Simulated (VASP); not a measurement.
# Gap, carriers and strain in NiO2, part 3 of 8

Wanted: where the band edges of NiO2 lie, how heavy the carriers are and how strain moves the gap. The start is a computed cell from the Materials Project.

VASP 6.6.1, plane waves and PAW; the level of theory is named at each step.

Still holding for the runs below: This run has no spin polarisation, although Ni can carry a moment.

So far, least gap on mesh and path (eV): step 3 (bands on a dense mesh) 1.14.

### Step 5. Bands with spin-orbit coupling

This step: LDA, spin-orbit coupling, no spin polarisation; plane waves and PAW (Ni, O) (VASP 6.6.1).

Spin-orbit coupling can split and shift the band edges, more so for heavy elements, so the bands are solved again with spinors.

INCAR reads:

```
SYSTEM = NiO2
PREC = Accurate
ENCUT = 520
EDIFF = 1E-06
NELM = 100
ISMEAR = 0
SIGMA = 0.02
LREAL = .FALSE.
ALGO = Normal
GGA = CA
LNONCOLLINEAR = .TRUE.
MAGMOM = 0 0 0 0 0 0 0 0 0
NBANDS = 34
GGA_COMPAT = .FALSE.
LASPH = .TRUE.
LSORBIT = .TRUE.
LMAXMIX = 4
LORBIT = 11
LWAVE = .FALSE.
LCHARG = .FALSE.
KPAR = 4
ISIF = 2
```

POSCAR reads:

```
NiO2
1.0
    1.4021288560      0.8095194720      6.9742950000
   -1.4021288560      0.8095194720      6.9742950000
    0.0000000000     -1.6190389440      6.9742950000
Ni O
1 2
Direct
    0.0000000000      0.0000000000      0.0000000000
    0.6235508795      0.6235508795      0.6235508795
    0.3764491205      0.3764491205      0.3764491205
```

KPOINTS reads:

```
Automatic mesh
0
Gamma
12 12 12
0 0 0
```

KPOINTS_OPT reads:

```
Line mode
16
Line-mode
Reciprocal
  0.00000000   0.00000000   0.00000000 GAMMA
  0.50000000   0.00000000   0.00000000 L

  0.50000000   0.00000000   0.00000000 L
  0.50000000   0.17564845  -0.17564845 B1

  0.82435155   0.50000000   0.17564845 B
  0.50000000   0.50000000   0.50000000 Z

  0.50000000   0.50000000   0.50000000 Z
  0.00000000   0.00000000   0.00000000 GAMMA

  0.00000000   0.00000000   0.00000000 GAMMA
  0.33782423   0.00000000  -0.33782423 X

  0.66217577   0.33782423   0.00000000 Q
  0.50000000   0.50000000   0.00000000 F

  0.50000000   0.50000000   0.00000000 F
  0.66217577   0.66217577   0.17564845 P1

  0.66217577   0.66217577   0.17564845 P1
  0.50000000   0.50000000   0.50000000 Z

  0.50000000   0.00000000   0.00000000 L
  0.82435155   0.33782423   0.33782423 P
```

Potentials, in the order of the species: Ni and O (LDA family, release 64).

Launch:

```
> mpirun -np 4 vasp_ncl
```

Log:

```text
[... set-up lines as in an earlier step ...]
 entering main loop
       N       E                     dE             d eps       ncg     rms          rms(c)
DAV:   1     0.223190437708E+03    0.22319E+03   -0.10222E+04 12854   0.139E+03
DAV:   2     0.362116111421E+01   -0.21957E+03   -0.19291E+03 14352   0.358E+02
DAV:   3    -0.270720787978E+02   -0.30693E+02   -0.29868E+02 14524   0.155E+02
DAV:   4    -0.279205491571E+02   -0.84847E+00   -0.84520E+00 15478   0.281E+01
DAV:   5    -0.279398563188E+02   -0.19307E-01   -0.19301E-01 17266   0.412E+00    0.289E+01
DAV:   6    -0.331811569907E+02   -0.52413E+01   -0.55910E+01 18902   0.185E+02    0.484E+01
DAV:   7    -0.205212825167E+02    0.12660E+02   -0.18870E+01 16650   0.111E+02    0.101E+01
DAV:   8    -0.201406696400E+02    0.38061E+00   -0.47614E+00 19446   0.498E+01    0.504E+00
DAV:   9    -0.203047919321E+02   -0.16412E+00   -0.14897E+00 18934   0.357E+01    0.433E+00
DAV:  10    -0.201092817297E+02    0.19551E+00   -0.26397E-01 15566   0.156E+01    0.144E+00
DAV:  11    -0.200831330900E+02    0.26149E-01   -0.85081E-02 16780   0.784E+00    0.192E-01
DAV:  12    -0.200844559609E+02   -0.13229E-02   -0.13662E-02 14550   0.141E+00    0.105E-01
DAV:  13    -0.200844676544E+02   -0.11693E-04   -0.70180E-04 18948   0.286E-01    0.936E-02
DAV:  14    -0.200843944788E+02    0.73176E-04   -0.37676E-04 15112   0.519E-01    0.228E-02
DAV:  15    -0.200843968258E+02   -0.23471E-05   -0.19987E-05 14806   0.398E-02    0.230E-02
DAV:  16    -0.200843956287E+02    0.11971E-05   -0.84968E-06 13964   0.950E-02    0.802E-03
DAV:  17    -0.200843958042E+02   -0.17553E-06   -0.93102E-07 10520   0.121E-02
   1 F= -.20084396E+02 E0= -.20084396E+02  d E =-.741075E-33  mag=     0.0000     0.0000    -0.0000
 Start KPOINTS_OPT (optional k-point list driver)
k-point batch [1-144\144]
       N       E                     dE             ncg
DAV:   1     0.112348565190E+05   -0.81667E+05     9792
DAV:   2    -0.179239041339E+05   -0.29159E+05    11314
DAV:   3    -0.216689125412E+05   -0.37450E+04    10608
DAV:   4    -0.217797183372E+05   -0.11081E+03    11960
DAV:   5    -0.217822040560E+05   -0.24857E+01    14286
DAV:   6    -0.217822289107E+05   -0.24855E-01    11832
DAV:   7    -0.217822302220E+05   -0.13113E-02    14704
DAV:   8    -0.217822302265E+05   -0.44342E-05     8592
DAV:   9    -0.217822302267E+05   -0.20338E-06     7370
```

It took 14 min on 4 MPI ranks of AMD EPYC 9R45, shared host; peak memory 5 GiB.

Parts of OUTCAR (step 5):

```text
   k-points           NKPTS =    189   k-points in BZ     NKDIM =    189   number of bands    NBANDS=     34

   NELECT =      22.0000    total number of electrons

 E-fermi :  -1.0707

 k-point     1 :       0.0000    0.0000    0.0000
  band No.  band energies     occupation
    ...
     18      -2.3540      1.00000
     19      -2.3130      1.00000
     20      -2.3130      1.00000
     21      -1.2879      1.00000
     22      -1.2879      1.00000
     23       1.1024      0.00000
     24       1.1024      0.00000
     25       1.1507      0.00000
     26       1.1507      0.00000
     27       5.6971      0.00000
    ...

  Total       -1.2204665     -1.2204665     -0.0321366      0.0000000     -0.0000000      0.0000000
  in kB      -41.1689362    -41.1689362     -1.0840359      0.0000000     -0.0000000      0.0000000
  external PRESSURE =     -27.8073028 kB  Pullay stress =       0.0000000 kB

 POSITION                                       TOTAL-FORCE (eV/Angst)
 -----------------------------------------------------------------------------------
      0.00000      0.00000      0.00000         0.000000      0.000000      0.000000
      0.00000      0.00000     13.04648         0.000000      0.000000     -0.004329
      0.00000      0.00000      7.87640         0.000000     -0.000000      0.004329
 -----------------------------------------------------------------------------------
    total drift:                               -0.000000     -0.000000      0.000000

  FREE ENERGIE OF THE ION-ELECTRON SYSTEM (eV)
  ---------------------------------------------------
  free  energy   TOTEN  =       -20.0843958042 eV

  energy  without entropy=      -20.0843958042  energy(sigma->0) =      -20.08439580

 Spin-Orbit-Coupling matrix elements
 Ion:    1  E_soc:     -0.0240469
 Ion:    2  E_soc:      0.0000984
 Ion:    3  E_soc:      0.0000984

 magnetization (x)
# of ion       s       p       d       tot
------------------------------------------
    1        0.000   0.000   0.000   0.000
    2        0.000   0.000   0.000   0.000
    3        0.000   0.000   0.000   0.000
--------------------------------------------------
tot          0.000   0.000   0.000   0.000

 magnetization (y)
# of ion       s       p       d       tot
------------------------------------------
    1        0.000   0.000   0.000   0.000
    2        0.000   0.000   0.000   0.000
    3        0.000   0.000   0.000   0.000
--------------------------------------------------
tot          0.000   0.000   0.000   0.000

 magnetization (z)
# of ion       s       p       d       tot
------------------------------------------
    1        0.000   0.000   0.000   0.000
    2        0.000   0.000   0.000   0.000
    3        0.000   0.000   0.000   0.000
--------------------------------------------------
tot          0.000   0.000   0.000   0.000

[... 7 parts as in an earlier step ...]

[... 9 further parts left out ...]
```

Numbers from this step:

* electronic steps: 17
* bands: 34
* free energy (TOTEN): -20.08 eV
* Fermi energy: -1.071 eV
* pressure: -2.781 GPa
* least gap on mesh and path: 1.142 eV
* least direct gap on mesh and path: 1.433 eV
* valence top at k: 0.5649, 0.5, 0.4351
* conduction bottom at k: 0.5865, 0.5865, 0.3270
* least direct gap at k: 0.5757, 0.5757, 0.3486

The spin moment in the PAW sphere vanishes on all atoms.

On-site spin-orbit energy by atom:

```
atom  on-site spin-orbit energy (eV)
 Ni1                         -0.0240
  O2                          0.0001
  O3                          0.0001
```

The electronic bands at the labelled points (eV, zero at the valence-band top; v1 is the highest filled band, c1 the lowest empty one):

```
          point     v4     v3     v2     v1    c1    c2    c3    c4
              Γ  -1.08  -1.08  -0.06  -0.06  2.33  2.33  2.38  2.38
0.53 of the way  -0.66  -0.66  -0.35  -0.35  1.15  1.15  2.12  2.12
              L  -1.63  -1.63  -0.98  -0.98  1.61  1.61  2.25  2.25
0.47 of the way  -1.17  -1.17  -0.64  -0.64  1.58  1.58  1.83  1.83
             B1  -0.76  -0.76  -0.66  -0.66  1.53  1.53  1.54  1.54
      jump to B  -0.76  -0.76  -0.66  -0.66  1.53  1.53  1.54  1.54
0.47 of the way  -0.54  -0.54  -0.29  -0.29  1.32  1.32  1.74  1.74
              Z  -1.08  -1.08  -0.04  -0.04  2.33  2.33  2.38  2.38
0.47 of the way  -1.08  -1.08  -0.05  -0.05  2.33  2.33  2.38  2.38
              Γ  -1.08  -1.08  -0.06  -0.06  2.33  2.33  2.38  2.38
0.47 of the way  -0.42  -0.42  -0.31  -0.31  1.31  1.31  1.79  1.79
              X  -0.74  -0.74  -0.68  -0.68  1.53  1.53  1.53  1.53
      jump to Q  -0.74  -0.74  -0.68  -0.68  1.53  1.53  1.53  1.53
0.53 of the way  -1.21  -1.21  -0.66  -0.66  1.58  1.58  1.88  1.88
              F  -1.63  -1.63  -0.98  -0.98  1.60  1.60  2.25  2.25
0.47 of the way  -1.62  -1.62  -0.98  -0.98  1.60  1.60  2.25  2.25
             P1  -1.60  -1.60  -0.98  -0.98  1.60  1.60  2.25  2.25
0.53 of the way  -0.62  -0.62  -0.22  -0.22  1.22  1.22  2.12  2.12
              Z  -1.08  -1.08  -0.04  -0.04  2.33  2.33  2.38  2.38
      jump to L  -1.63  -1.63  -0.98  -0.98  1.61  1.61  2.25  2.25
0.53 of the way  -1.62  -1.62  -0.98  -0.98  1.61  1.61  2.25  2.25
              P  -1.60  -1.60  -0.98  -0.98  1.60  1.60  2.25  2.25
```

Of the projections kept (Ni, O), the largest for each band there; the rest of the weight can lie on other orbitals:

```
point       v4       v3       v2       v1       c1       c2       c3       c4
    Γ   O 0.92   O 0.92  Ni 0.75  Ni 0.75  Ni 0.51  Ni 0.51  Ni 0.52  Ni 0.52
    L  Ni 0.97  Ni 0.97  Ni 0.84  Ni 0.84  Ni 0.52  Ni 0.52  Ni 0.50  Ni 0.50
   B1  Ni 0.74  Ni 0.74  Ni 0.75  Ni 0.75  Ni 0.54  Ni 0.54  Ni 0.54  Ni 0.54
    B  Ni 0.74  Ni 0.74  Ni 0.75  Ni 0.75  Ni 0.54  Ni 0.54  Ni 0.54  Ni 0.54
    Z   O 0.92   O 0.92  Ni 0.74  Ni 0.74  Ni 0.51  Ni 0.51  Ni 0.52  Ni 0.52
    Γ   O 0.92   O 0.92  Ni 0.75  Ni 0.75  Ni 0.51  Ni 0.51  Ni 0.52  Ni 0.52
```

### Step 6. Effective masses with spin-orbit coupling

The masses are taken again with the coupling, at the edges of the step before.

INCAR: that of step 5 with these lines changed.

```diff
@@ -3,3 +3,3 @@
 ENCUT = 520
-EDIFF = 1E-06
+EDIFF = 1E-08
 NELM = 100
@@ -21,2 +21 @@
 KPAR = 4
-ISIF = 2
```

POSCAR is that of step 5.

KPOINTS is that of step 5.

KPOINTS_OPT reads:

```
points round the band edges
26
Reciprocal
  0.5648703100   0.5000000000   0.4351296900 1
  0.5864937400   0.5864937400   0.3270125100 1
  0.5630850641   0.5017852459   0.4351296900 1
  0.5666555559   0.4982147541   0.4351296900 1
  0.5638395978   0.4989692878   0.4371911144 1
  0.5659010222   0.5010307122   0.4330682656 1
  0.5559903618   0.4911200518   0.4262497418 1
  0.5737502582   0.5088799482   0.4440096382 1
  0.5581756379   0.5066946721   0.4351296900 1
  0.5715649821   0.4933053279   0.4351296900 1
  0.5610051392   0.4961348292   0.4428600315 1
  0.5687354808   0.5038651708   0.4273993485 1
  0.5315705043   0.4667001943   0.4018298843 1
  0.5981701157   0.5332998057   0.4684294957 1
  0.5847084941   0.5882789859   0.3270125100 1
  0.5882789859   0.5847084941   0.3270125100 1
  0.5854630278   0.5854630278   0.3290739344 1
  0.5875244522   0.5875244522   0.3249510856 1
  0.5776137918   0.5776137918   0.3181325618 1
  0.5953736882   0.5953736882   0.3358924582 1
  0.5797990679   0.5931884121   0.3270125100 1
  0.5931884121   0.5797990679   0.3270125100 1
  0.5826285692   0.5826285692   0.3347428515 1
  0.5903589108   0.5903589108   0.3192821685 1
  0.5531939343   0.5531939343   0.2937127043 1
  0.6197935457   0.6197935457   0.3603123157 1
```

Launch:

```
> mpirun -np 4 vasp_ncl
```

Log:

```text
[... set-up lines as in an earlier step ...]
 entering main loop
       N       E                     dE             d eps       ncg     rms          rms(c)
[... 15 cycles as in an earlier step ...]
DAV:  16    -0.200843956288E+02    0.11971E-05   -0.84973E-06 13974   0.950E-02    0.802E-03
DAV:  17    -0.200843958156E+02   -0.18687E-06   -0.10452E-06 14164   0.121E-02    0.379E-03
DAV:  18    -0.200843957610E+02    0.54655E-07   -0.36983E-07 19248   0.109E-02    0.133E-03
DAV:  19    -0.200843958513E+02   -0.90341E-07   -0.10248E-07 13460   0.532E-03    0.130E-03
DAV:  20    -0.200843958671E+02   -0.15821E-07   -0.67353E-08 14034   0.767E-03    0.745E-04
DAV:  21    -0.200843958685E+02   -0.13615E-08   -0.10306E-08 11234   0.340E-03
   1 F= -.20084396E+02 E0= -.20084396E+02  d E =-.645114E-32  mag=     0.0000    -0.0000     0.0000
 Start KPOINTS_OPT (optional k-point list driver)
k-point batch [1-26\26]
       N       E                     dE             ncg
DAV:   1     0.283025424494E+04   -0.48484E+04     1768
DAV:   2    -0.243725529450E+04   -0.52675E+04     1984
DAV:   3    -0.311407473824E+04   -0.67682E+03     2008
DAV:   4    -0.313412353816E+04   -0.20049E+02     1998
DAV:   5    -0.313456590433E+04   -0.44237E+00     2538
DAV:   6    -0.313456945839E+04   -0.35541E-02     2014
DAV:   7    -0.313456958752E+04   -0.12913E-03     2574
DAV:   8    -0.313456958797E+04   -0.44830E-06     2054
DAV:   9    -0.313456958798E+04   -0.45011E-08     1384
```

Wall time 11 min (4 MPI ranks); peak memory 5.1 GiB.

Parts of OUTCAR (step 6):

```text
   NELECT =      22.0000    total number of electrons

 E-fermi :  -1.0727

 k-point     1 :       0.0000    0.0000    0.0000
  band No.  band energies     occupation
    ...
     18      -2.3538      1.00000
     19      -2.3128      1.00000
     20      -2.3128      1.00000
     21      -1.2872      1.00000
     22      -1.2872      1.00000
     23       1.1029      0.00000
     24       1.1029      0.00000
     25       1.1512      0.00000
     26       1.1512      0.00000
     27       5.6991      0.00000
    ...

  Total       -1.2290137     -1.2290137     -0.0451267      0.0000000      0.0000000     -0.0000000
  in kB      -41.4572534    -41.4572534     -1.5222198      0.0000000      0.0000000     -0.0000000
  external PRESSURE =     -28.1455755 kB  Pullay stress =       0.0000000 kB

 POSITION                                       TOTAL-FORCE (eV/Angst)
 -----------------------------------------------------------------------------------
      0.00000      0.00000      0.00000         0.000000     -0.000000     -0.000000
      0.00000      0.00000     13.04648        -0.000000      0.000000     -0.004401
      0.00000      0.00000      7.87640        -0.000000      0.000000      0.004401
 -----------------------------------------------------------------------------------
    total drift:                               -0.000000     -0.000000      0.000000

  FREE ENERGIE OF THE ION-ELECTRON SYSTEM (eV)
  ---------------------------------------------------
  free  energy   TOTEN  =       -20.0843958685 eV

  energy  without entropy=      -20.0843958685  energy(sigma->0) =      -20.08439587

 Spin-Orbit-Coupling matrix elements
 Ion:    1  E_soc:     -0.0240506
 Ion:    2  E_soc:      0.0000985
 Ion:    3  E_soc:      0.0000985

 magnetization (x)
# of ion       s       p       d       tot
------------------------------------------
    1        0.000   0.000   0.000   0.000
    2        0.000  -0.000   0.000  -0.000
    3        0.000  -0.000   0.000  -0.000
--------------------------------------------------
tot          0.000  -0.000   0.000  -0.000

[... 10 parts as in an earlier step ...]

[... 9 further parts left out ...]
```

This step gave:

```yaml
electronic_steps: 21
fermi_energy: -1.073 eV
pressure: -2.815 GPa
least_direct_gap_at_k: 0.4167, 0.4167, 0.1667
```

The spin moment in the PAW sphere vanishes on all atoms.

On-site spin-orbit energy by atom:

| atom | on-site spin-orbit energy (eV) |
| --- | --- |
| Ni1 | -0.0241 |
| O2 | 0.0001 |
| O3 | 0.0001 |

Central differences; holes have negative curvature. Effective masses along the Cartesian axes:

```csv
edge,band from the gap,direction,step (Å⁻¹),mass (electron masses)
VBM,-1,x,0.008,-7.702
VBM,-2,x,0.008,-7.702
VBM,-1,y,0.008,-2.933
VBM,-2,y,0.008,-2.933
VBM,-1,z,0.008,-19.06
VBM,-2,z,0.008,-19.06
VBM,-1,x,0.03,-7.893
VBM,-2,x,0.03,-7.893
VBM,-1,y,0.03,-2.97
VBM,-2,y,0.03,-2.97
VBM,-1,z,0.03,-19.98
VBM,-2,z,0.03,-19.98
CBM,1,x,0.008,2.086
CBM,2,x,0.008,2.086
CBM,1,y,0.008,0.6041
CBM,2,y,0.008,0.6041
CBM,1,z,0.008,57.92
CBM,2,z,0.008,58.06
CBM,1,x,0.03,2.088
CBM,2,x,0.03,2.088
CBM,1,y,0.03,0.6063
CBM,2,y,0.03,0.6063
CBM,1,z,0.03,60.4
CBM,2,z,0.03,60.41
```

[end of part 3 of 8]

[Lines on the potential files, build, host, timing and source positions are cut from VASP's logs without a mark.]

[Logs are printed without paths, hosts, clocks, repeated set-up lines and the standing remarks that a program may print on its own settings, such as how far it seeks lower states.]

[Hosts, paths, dates, database ids (printed as entryN), source tags and the programs' standing remarks are cut or masked in the printed files.]

[In band tables of VASP the shares of atoms and orbitals are scaled to a sum of 1 inside the atoms' spheres.]
